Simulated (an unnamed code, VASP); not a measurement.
# Cross-check of MgF2 (Sellaite) between VASP and the unnamed code

Aim: how closely do two programs agree when they are given the same cell, functional and k mesh? The cell is taken from a series of runs on this material, whose earlier steps may have relaxed, scaled, displaced or heated it; both programs get it as it stands.

Calculated with the unnamed code; plane waves, with VASP 6.6.1 beside it; dielectric response at r2SCAN, dielectric response at PBE and dielectric response at LDA.

**1. The starting structure**

Symmetry: P4_2/mnm, No. 136, tetragonal system. The conventional cell has a = 4.625 Å, b = 4.625 Å, c = 3.052 Å, α = 90.00°, β = 90.00°, γ = 90.00°. Mg has 6 F at 1.98 to 2.00 Å nearest. Nearest to F lie 3 Mg at 1.98 to 2.00 Å. Farther neighbours and most contacts between anions are not listed.

**2. VASP: dielectric response, r2SCAN**

The response to a field tests empty states and converges slowly with the mesh.

Lines of VASP's logs that name or quote its potential files are left out.

Input file INCAR:

```
SYSTEM = MgF2
PREC = Accurate
ENCUT = 520
EDIFF = 1E-08
NELM = 100
ISMEAR = 0
SIGMA = 0.01
LREAL = .FALSE.
ALGO = Normal
METAGGA = R2SCAN
LASPH = .TRUE.
NBANDS = 22
LORBIT = 11
LWAVE = .FALSE.
LCHARG = .FALSE.
KPAR = 2
ISIF = 2
LCALCEPS = .TRUE.
LPEAD = .TRUE.
```

Input file POSCAR:

```
MgF2
1.0
    4.6250000000      0.0000000000      0.0000000000
    0.0000000000      4.6250000000      0.0000000000
    0.0000000000      0.0000000000      3.0520000000
Mg F
2 4
Direct
    0.0000000000      0.0000000000      0.0000000000
    0.5000000000      0.5000000000      0.5000000000
    0.3030000000      0.3030000000      0.0000000000
    0.1970000000      0.8030000000      0.5000000000
    0.6970000000      0.6970000000      0.0000000000
    0.8030000000      0.1970000000      0.5000000000
```

Input file KPOINTS:

```
Automatic mesh
0
Gamma
5 5 7
0 0 0
```

Potentials, in the order of the species: Mg and F (PBE family, release 64).

Run with:

```
$ mpirun -np 2 vasp_std
```

Numbers of over 12 decimals in the logs are rounded to 6 here.

The program printed:

```text
[banner, memory and clock lines left out]
running    2 mpi-ranks, on    1 nodes
 distrk:  each k-point on    1 cores,    2 groups
 distr:  one band on    1 cores,    1 groups

 POSCAR found type information on POSCAR MgF
 POSCAR found :  2 types and       6 ions
|                                                                             |
|               ----> ADVICE to this user running VASP <----                  |
|                                                                             |
|     You enforced a specific xc type in the INCAR file but a different       |
|     [... a line on the potential file left out ...]
|     I HOPE YOU KNOW WHAT YOU ARE DOING!                                     |
|                                                                             |

 LDA part: xc-table for (None), standard interpolation
 POSCAR, INCAR and KPOINTS ok, starting setup
 FFT: planning ... GRIDC
 FFT: planning ... GRID_SOFT
 FFT: planning ... GRID
 WAVECAR not read
 entering main loop
       N       E                     dE             d eps       ncg     rms          rms(c)
DAV:   1     0.162882307904E+03    0.16288E+03   -0.18437E+04  1120   0.139E+03
DAV:   2    -0.471646773655E+02   -0.21005E+03   -0.20420E+03  1352   0.325E+02
DAV:   3    -0.555681160886E+02   -0.84034E+01   -0.83837E+01  1314   0.641E+01
DAV:   4    -0.556138936611E+02   -0.45778E-01   -0.45774E-01  1170   0.542E+00
DAV:   5    -0.556141252011E+02   -0.23154E-03   -0.23153E-03  1302   0.388E-01    0.904E+00
DAV:   6    -0.437869254368E+02    0.11827E+02   -0.41615E+00  1080   0.139E+01    0.301E+00
DAV:   7    -0.437956815980E+02   -0.87562E-02   -0.12013E+00  1290   0.811E+00    0.224E+00
DAV:   8    -0.439747682401E+02   -0.17909E+00   -0.94426E-01  1128   0.861E+00    0.278E+00
DAV:   9    -0.438387594314E+02    0.13601E+00   -0.38177E-01  1152   0.494E+00    0.482E-01
DAV:  10    -0.438341892483E+02    0.45702E-02   -0.14008E-02  1128   0.967E-01    0.118E-01
DAV:  11    -0.438340191225E+02    0.17013E-03   -0.82511E-04  1296   0.207E-01    0.324E-02
DAV:  12    -0.438340098408E+02    0.92817E-05   -0.17679E-04  1212   0.108E-01    0.186E-02
DAV:  13    -0.438340057561E+02    0.40847E-05   -0.15285E-05  1242   0.323E-02    0.221E-03
DAV:  14    -0.438340056531E+02    0.10297E-06   -0.45445E-07  1230   0.607E-03    0.205E-04
DAV:  15    -0.438340056955E+02   -0.42412E-07   -0.88217E-09   858   0.837E-04    0.247E-04
DAV:  16    -0.438340056877E+02    0.78330E-08   -0.25467E-09   768   0.413E-04
       N       E                     dE             d eps       ncg     rms          rms(c)
SDA:   1    -0.438340056877E+02   -0.43834E+02   -0.27075E-10   792   0.677E-10   0.000E+00
DMP:   2    -0.438340056885E+02   -0.72441E-09   -0.62501E-10   792   0.130E-09   0.689E-10
 final diagonalization occupied
 p_tot=( -0.463E+01 -0.463E+01 -0.244E+02 )
       N       E                     dE             d eps       ncg     rms          rms(c)
 p_tot=( -0.463E+01 -0.463E+01 -0.244E+02 )
dp_tot=(  0.000E+00  0.000E+00  0.000E+00 )  diag[e(oo)]=(  1.00000    ---      ---   )
SDA:   1    -0.438340056865E+02    0.11928E-08   -0.18852E-04   792   0.471E-04   0.000E+00
 p_tot=( -0.462E+01 -0.462E+01 -0.244E+02 )
dp_tot=(  0.189E-02  0.154E-10  0.729E-13 )  diag[e(oo)]=(  1.52254    ---      ---   )
DMP:   2    -0.438340186374E+02   -0.12951E-04   -0.67908E-05   792   0.782E-05   0.176E-04
 p_tot=( -0.462E+01 -0.462E+01 -0.244E+02 )
dp_tot=(  0.357E-02  0.233E-10  0.172E-12 )  diag[e(oo)]=(  1.98948    ---      ---   )
DMP:   3    -0.438340209897E+02   -0.23524E-05   -0.15832E-06   792   0.311E-05  -0.522E-05
 p_tot=( -0.462E+01 -0.462E+01 -0.244E+02 )
dp_tot=(  0.414E-02  0.189E-10  0.244E-12 )  diag[e(oo)]=(  2.14882    ---      ---   )
DMP:   4    -0.438340204044E+02    0.58539E-06   -0.12559E-05   792   0.487E-05  -0.332E-05
 p_tot=( -0.462E+01 -0.463E+01 -0.244E+02 )
dp_tot=(  0.387E-02  0.117E-10  0.255E-12 )  diag[e(oo)]=(  2.07219    ---      ---   )
DMP:   5    -0.438340211689E+02   -0.76450E-06   -0.90611E-06   792   0.191E-05   0.683E-06
 p_tot=( -0.462E+01 -0.463E+01 -0.244E+02 )
dp_tot=(  0.339E-02  0.100E-10  0.230E-12 )  diag[e(oo)]=(  1.93899    ---      ---   )
DMP:   6    -0.438340216119E+02   -0.44308E-06   -0.28896E-06   792   0.748E-06  -0.489E-07
 p_tot=( -0.462E+01 -0.463E+01 -0.244E+02 )
dp_tot=(  0.311E-02  0.129E-10  0.194E-12 )  diag[e(oo)]=(  1.86299    ---      ---   )
DMP:   7    -0.438340217241E+02   -0.11212E-06   -0.17384E-06   792   0.519E-06  -0.162E-06
 p_tot=( -0.462E+01 -0.462E+01 -0.244E+02 )
dp_tot=(  0.309E-02  0.155E-10  0.174E-12 )  diag[e(oo)]=(  1.85604    ---      ---   )
DMP:   8    -0.438340218064E+02   -0.82382E-07   -0.91240E-07   792   0.240E-06  -0.231E-07
 p_tot=( -0.462E+01 -0.462E+01 -0.244E+02 )
dp_tot=(  0.317E-02  0.156E-10  0.173E-12 )  diag[e(oo)]=(  1.87915    ---      ---   )
DMP:   9    -0.438340218456E+02   -0.39202E-07   -0.44586E-07   792   0.128E-06  -0.324E-07
 p_tot=( -0.462E+01 -0.462E+01 -0.244E+02 )
dp_tot=(  0.324E-02  0.144E-10  0.186E-12 )  diag[e(oo)]=(  1.89819    ---      ---   )
DMP:  10    -0.438340218660E+02   -0.20388E-07   -0.26051E-07   792   0.700E-07  -0.932E-08
 p_tot=( -0.462E+01 -0.463E+01 -0.244E+02 )
dp_tot=(  0.326E-02  0.137E-10  0.193E-12 )  diag[e(oo)]=(  1.90360    ---      ---   )
[...]
DMP:   3    -0.438340056874E+02   -0.17553E-09   -0.26235E-09   792   0.561E-09   0.249E-09
 final diagonalization occupied
 p_tot=( -0.463E+01 -0.462E+01 -0.244E+02 )
       N       E                     dE             d eps       ncg     rms          rms(c)
 p_tot=( -0.463E+01 -0.462E+01 -0.244E+02 )
dp_tot=(  0.000E+00  0.000E+00  0.000E+00 )  diag[e(oo)]=(    ---    1.00000    ---   )
SDA:   1    -0.438340056877E+02   -0.51341E-09   -0.18852E-04   792   0.471E-04   0.000E+00
 p_tot=( -0.463E+01 -0.462E+01 -0.244E+02 )
dp_tot=(  0.338E-06  0.189E-02  0.691E-15 )  diag[e(oo)]=(    ---    1.52254    ---   )
DMP:   2    -0.438340186398E+02   -0.12952E-04   -0.67908E-05   792   0.782E-05   0.176E-04
 p_tot=( -0.462E+01 -0.462E+01 -0.244E+02 )
dp_tot=(  0.650E-06  0.357E-02  0.110E-14 )  diag[e(oo)]=(    ---    1.98948    ---   )
DMP:   3    -0.438340209916E+02   -0.23518E-05   -0.15839E-06   792   0.311E-05  -0.522E-05
 p_tot=( -0.462E+01 -0.462E+01 -0.244E+02 )
dp_tot=(  0.767E-06  0.414E-02  0.230E-15 )  diag[e(oo)]=(    ---    2.14882    ---   )
DMP:   4    -0.438340204060E+02    0.58562E-06   -0.12559E-05   792   0.487E-05  -0.332E-05
 p_tot=( -0.462E+01 -0.462E+01 -0.244E+02 )
dp_tot=(  0.720E-06  0.387E-02 -0.287E-15 )  diag[e(oo)]=(    ---    2.07219    ---   )
DMP:   5    -0.438340211704E+02   -0.76446E-06   -0.90611E-06   792   0.191E-05   0.683E-06
 p_tot=( -0.463E+01 -0.462E+01 -0.244E+02 )
dp_tot=(  0.623E-06  0.339E-02 -0.185E-14 )  diag[e(oo)]=(    ---    1.93899    ---   )
DMP:   6    -0.438340216135E+02   -0.44311E-06   -0.28895E-06   792   0.748E-06  -0.489E-07
 p_tot=( -0.463E+01 -0.462E+01 -0.244E+02 )
dp_tot=(  0.564E-06  0.311E-02 -0.104E-14 )  diag[e(oo)]=(    ---    1.86299    ---   )
DMP:   7    -0.438340217257E+02   -0.11216E-06   -0.17383E-06   792   0.519E-06  -0.162E-06
 p_tot=( -0.463E+01 -0.462E+01 -0.244E+02 )
dp_tot=(  0.560E-06  0.309E-02 -0.197E-14 )  diag[e(oo)]=(    ---    1.85604    ---   )
DMP:   8    -0.438340218081E+02   -0.82359E-07   -0.91244E-07   792   0.240E-06  -0.231E-07
 p_tot=( -0.463E+01 -0.462E+01 -0.244E+02 )
dp_tot=(  0.582E-06  0.317E-02 -0.135E-14 )  diag[e(oo)]=(    ---    1.87915    ---   )
DMP:   9    -0.438340218472E+02   -0.39154E-07   -0.44586E-07   792   0.128E-06  -0.324E-07
 p_tot=( -0.463E+01 -0.462E+01 -0.244E+02 )
dp_tot=(  0.598E-06  0.324E-02 -0.153E-14 )  diag[e(oo)]=(    ---    1.89819    ---   )
DMP:  10    -0.438340218677E+02   -0.20481E-07   -0.26050E-07   792   0.700E-07  -0.932E-08
 p_tot=( -0.463E+01 -0.462E+01 -0.244E+02 )
dp_tot=(  0.601E-06  0.326E-02 -0.125E-14 )  diag[e(oo)]=(    ---    1.90360    ---   )
DMP:  11    -0.438340218797E+02   -0.12042E-07   -0.11938E-07   792   0.325E-07  -0.513E-08
 p_tot=( -0.463E+01 -0.462E+01 -0.244E+02 )
dp_tot=(  0.597E-06  0.325E-02 -0.223E-15 )  diag[e(oo)]=(    ---    1.90138    ---   )
DMP:  12    -0.438340218847E+02   -0.49831E-08   -0.66218E-08   792   0.190E-07  -0.469E-08
 final diagonalization full
 p_tot=( -0.463E+01 -0.462E+01 -0.244E+02 )
dp_tot=(  0.594E-06  0.324E-02 -0.188E-14 )  diag[e(oo)]=(    ---    1.89871    ---   )
       N       E                     dE             d eps       ncg     rms          rms(c)
SDA:   1    -0.438340056764E+02    0.16203E-04   -0.13067E-08   528   0.327E-08   0.000E+00
DMP:   2    -0.438340056870E+02   -0.10623E-07   -0.24404E-09   528   0.130E-08  -0.181E-08
DMP:   3    -0.438340056872E+02   -0.15007E-09   -0.26224E-09   528   0.560E-09   0.252E-09
 final diagonalization occupied
 p_tot=( -0.463E+01 -0.463E+01 -0.244E+02 )
       N       E                     dE             d eps       ncg     rms          rms(c)
 p_tot=( -0.463E+01 -0.463E+01 -0.244E+02 )
dp_tot=(  0.000E+00  0.000E+00  0.000E+00 )  diag[e(oo)]=(    ---      ---    1.00000 )
SDA:   1    -0.438340056883E+02   -0.12415E-08   -0.19651E-04   528   0.491E-04   0.000E+00
 p_tot=( -0.463E+01 -0.463E+01 -0.244E+02 )
dp_tot=( -0.356E-09  0.681E-07  0.197E-02 )  diag[e(oo)]=(    ---      ---    1.54469 )
DMP:   2    -0.438340191731E+02   -0.13485E-04   -0.69971E-05   528   0.799E-05   0.183E-04
 p_tot=( -0.463E+01 -0.462E+01 -0.244E+02 )
dp_tot=( -0.324E-09  0.132E-06  0.372E-02 )  diag[e(oo)]=(    ---      ---    2.03052 )
DMP:   3    -0.438340215265E+02   -0.23534E-05   -0.73626E-07   528   0.316E-05  -0.573E-05
 p_tot=( -0.463E+01 -0.462E+01 -0.244E+02 )
dp_tot=(  0.250E-09  0.157E-06  0.431E-02 )  diag[e(oo)]=(    ---      ---    2.19390 )
DMP:   4    -0.438340208565E+02    0.67007E-06   -0.13447E-05   528   0.520E-05  -0.353E-05
 p_tot=( -0.463E+01 -0.462E+01 -0.244E+02 )
dp_tot=(  0.100E-08  0.150E-06  0.400E-02 )  diag[e(oo)]=(    ---      ---    2.10990 )
DMP:   5    -0.438340216995E+02   -0.84306E-06   -0.97982E-06   528   0.201E-05   0.854E-06
 p_tot=( -0.463E+01 -0.462E+01 -0.244E+02 )
dp_tot=(  0.153E-08  0.132E-06  0.349E-02 )  diag[e(oo)]=(    ---      ---    1.96756 )
DMP:   6    -0.438340221781E+02   -0.47854E-06   -0.27696E-06   528   0.721E-06  -0.557E-07
 p_tot=( -0.463E+01 -0.463E+01 -0.244E+02 )
dp_tot=(  0.161E-08  0.120E-06  0.320E-02 )  diag[e(oo)]=(    ---      ---    1.88740 )
DMP:   7    -0.438340222712E+02   -0.93173E-07   -0.17244E-06   528   0.549E-06  -0.226E-06
 p_tot=( -0.463E+01 -0.463E+01 -0.244E+02 )
dp_tot=(  0.130E-08  0.118E-06  0.318E-02 )  diag[e(oo)]=(    ---      ---    1.88198 )
DMP:   8    -0.438340223547E+02   -0.83482E-07   -0.10268E-06   528   0.264E-06  -0.144E-07
 p_tot=( -0.463E+01 -0.462E+01 -0.244E+02 )
dp_tot=(  0.901E-09  0.122E-06  0.328E-02 )  diag[e(oo)]=(    ---      ---    1.90898 )
DMP:   9    -0.438340224015E+02   -0.46748E-07   -0.46093E-07   528   0.127E-06  -0.233E-07
 p_tot=( -0.463E+01 -0.462E+01 -0.244E+02 )
dp_tot=(  0.678E-09  0.125E-06  0.336E-02 )  diag[e(oo)]=(    ---      ---    1.93081 )
DMP:  10    -0.438340224215E+02   -0.19998E-07   -0.25518E-07   528   0.719E-07  -0.156E-07
 p_tot=( -0.463E+01 -0.462E+01 -0.244E+02 )
dp_tot=(  0.686E-09  0.125E-06  0.338E-02 )  diag[e(oo)]=(    ---      ---    1.93661 )
DMP:  11    -0.438340224331E+02   -0.11634E-07   -0.12985E-07   528   0.355E-07  -0.579E-08
 p_tot=( -0.463E+01 -0.462E+01 -0.244E+02 )
dp_tot=(  0.804E-09  0.124E-06  0.337E-02 )  diag[e(oo)]=(    ---      ---    1.93319 )
DMP:  12    -0.438340224388E+02   -0.56543E-08   -0.68764E-08   528   0.192E-07  -0.394E-08
 final diagonalization full
 p_tot=( -0.463E+01 -0.462E+01 -0.244E+02 )
dp_tot=(  0.907E-09  0.124E-06  0.335E-02 )  diag[e(oo)]=(    ---      ---    1.92923 )
   1 F= -.43834022E+02 E0= -.43834022E+02  d E =-.384442E-26
```

Hardware: 2 MPI ranks of AMD EPYC 7R43 (Zen 3), shared host.

OUTCAR, selected parts (step 2):

```text
ion  position               nearest neighbor table
   1  0.000  0.000  0.000-   3 1.98   5 1.98   4 2.00   6 2.00   4 2.00   6 2.00   2 3.61   2 3.61
                             2 3.61   2 3.61   2 3.61   2 3.61   2 3.61   2 3.61
   2  0.500  0.500  0.500-   4 1.98   6 1.98   5 2.00   3 2.00   3 2.00   5 2.00   1 3.61   1 3.61
                             1 3.61   1 3.61   1 3.61   1 3.61   1 3.61   1 3.61
   3  0.303  0.303  0.000-   1 1.98   2 2.00   2 2.00
   4  0.197  0.803  0.500-   2 1.98   1 2.00   1 2.00
   5  0.697  0.697  0.000-   1 1.98   2 2.00   2 2.00
   6  0.803  0.197  0.500-   2 1.98   1 2.00   1 2.00

  LATTYP: Found a simple tetragonal cell.
 ALAT       =     4.6250000000
 C/A-ratio  =     0.6598918919

 Subroutine GETGRP returns: Found 16 space group operations
 (whereof  8 operations were pure point group operations)

The static configuration has the point symmetry D_2h.
 The point group associated with its full space group is D_4h.

 Found     24 irreducible k-points:

   k-points           NKPTS =     24   k-points in BZ     NKDIM =     24   number of bands    NBANDS=     22

   dimension x,y,z NGX =    36 NGY =   36 NGZ =   24
   dimension x,y,z NGXF=    72 NGYF=   72 NGZF=   48

   ENCUT  =  520.0 eV  38.22 Ry    6.18 a.u.   8.60  8.60  5.67*2*pi/ulx,y,z

   NELECT =      32.0000    total number of electrons

 k-points in reciprocal lattice and weights: Automatic mesh
   0.00000000  0.00000000  0.00000000       0.006
   0.20000000  0.00000000  0.00000000       0.023
   0.40000000  0.00000000  0.00000000       0.023
   0.20000000  0.20000000  0.00000000       0.023
   0.40000000  0.20000000  0.00000000       0.046
   0.40000000  0.40000000  0.00000000       0.023
   0.00000000  0.00000000  0.14285714       0.011
   0.20000000  0.00000000  0.14285714       0.046
   0.40000000  0.00000000  0.14285714       0.046
[...]
0.40000000  0.20000000  0.42857143       0.091
   0.40000000  0.40000000  0.42857143       0.046

 average (electrostatic) potential at core
       1 -41.3225       2 -41.3225       3 -81.9389       4 -81.9389       5 -81.9389
       6 -81.9389

            Ionic dipole moment: p[ion]=(    -4.62500    -4.62500   -24.41600 ) |e| Angst

 Total electronic dipole moment: p[elc]=(    -0.00000     0.00000     0.00335 ) |e| Angst

 MACROSCOPIC STATIC DIELECTRIC TENSOR (including local field effects)
 ------------------------------------------------------
           1.898710     0.000000     0.000000
          -0.000000     1.898710     0.000000
           0.000000     0.000000     1.929227
 ------------------------------------------------------

 PIEZOELECTRIC TENSOR (including local field effects) (C/m^2)
          XX          YY          ZZ          XY          YZ          ZX
  --------------------------------------------------------------------------------
  x     0.00000     0.00000     0.00000     0.00000     0.00000     0.00000
  y     0.00000     0.00000     0.00000     0.00000     0.00000     0.00000
  z     0.00000     0.00000     0.00000     0.00000     0.00000     0.00000

 BORN EFFECTIVE CHARGES (including local field effects) (in |e|, cummulative output)
 ---------------------------------------------------------------------------------
 ion    1
    1     1.96875     0.03620     0.00000
    2     0.03620     1.96875     0.00000
    3     0.00000     0.00000     2.05891
 ion    2
    1     1.96875    -0.03620     0.00000
    2    -0.03620     1.96875     0.00000
    3     0.00000     0.00000     2.05891
 ion    3
    1    -0.98437    -0.19816     0.00000
    2    -0.19816    -0.98437     0.00000
    3     0.00000     0.00000    -1.02946
 ion    4
    1    -0.98437     0.19816     0.00000
    2     0.19816    -0.98437     0.00000
    3     0.00000     0.00000    -1.02946
 ion    5
    1    -0.98437    -0.19816     0.00000
    2    -0.19816    -0.98437     0.00000
    3     0.00000     0.00000    -1.02946
 ion    6
    1    -0.98437     0.19816     0.00000
    2     0.19816    -0.98437     0.00000
    3     0.00000     0.00000    -1.02946

  Total       -0.5813601     -0.5813601     -0.7150914      0.0000000      0.0000000      0.0000000
  in kB      -14.2674984    -14.2674984    -17.5494763      0.0000000      0.0000000      0.0000000
  external PRESSURE =     -15.3614911 kB  Pullay stress =       0.0000000 kB

  energy-cutoff  :      520.00
  volume of cell :       65.28
      direct lattice vectors                 reciprocal lattice vectors
     4.625000000  0.000000000  0.000000000     0.216216216  0.000000000  0.000000000
     0.000000000  4.625000000  0.000000000     0.000000000  0.216216216  0.000000000
     0.000000000  0.000000000  3.052000000     0.000000000  0.000000000  0.327653997

 POSITION                                       TOTAL-FORCE (eV/Angst)
 -----------------------------------------------------------------------------------
      0.00000      0.00000      0.00000         0.000000      0.000000      0.000000
      2.31250      2.31250      1.52600         0.000000      0.000000      0.000000
      1.40137      1.40137      0.00000         0.007206      0.007206     -0.000000
      0.91113      3.71387      1.52600        -0.007206      0.007206      0.000000
      3.22363      3.22363      0.00000        -0.007206     -0.007206      0.000000
      3.71387      0.91113      1.52600         0.007206     -0.007206      0.000000
 -----------------------------------------------------------------------------------
    total drift:                                0.000000     -0.000000     -0.000000
```

Energies printed during the response cycles are not total energies of the cell.

(Continued in part 2 of 3.)

[Lines on the potential files, build, host, timing and source positions are cut from VASP's logs without a mark.]

[Logs are printed without paths, hosts, clocks, repeated set-up lines and the standing remarks that a program may print on its own settings, such as how far it seeks lower states.]

[Hosts, paths, dates, database ids (printed as entryN), source tags and the programs' standing remarks are cut or masked in the printed files.]
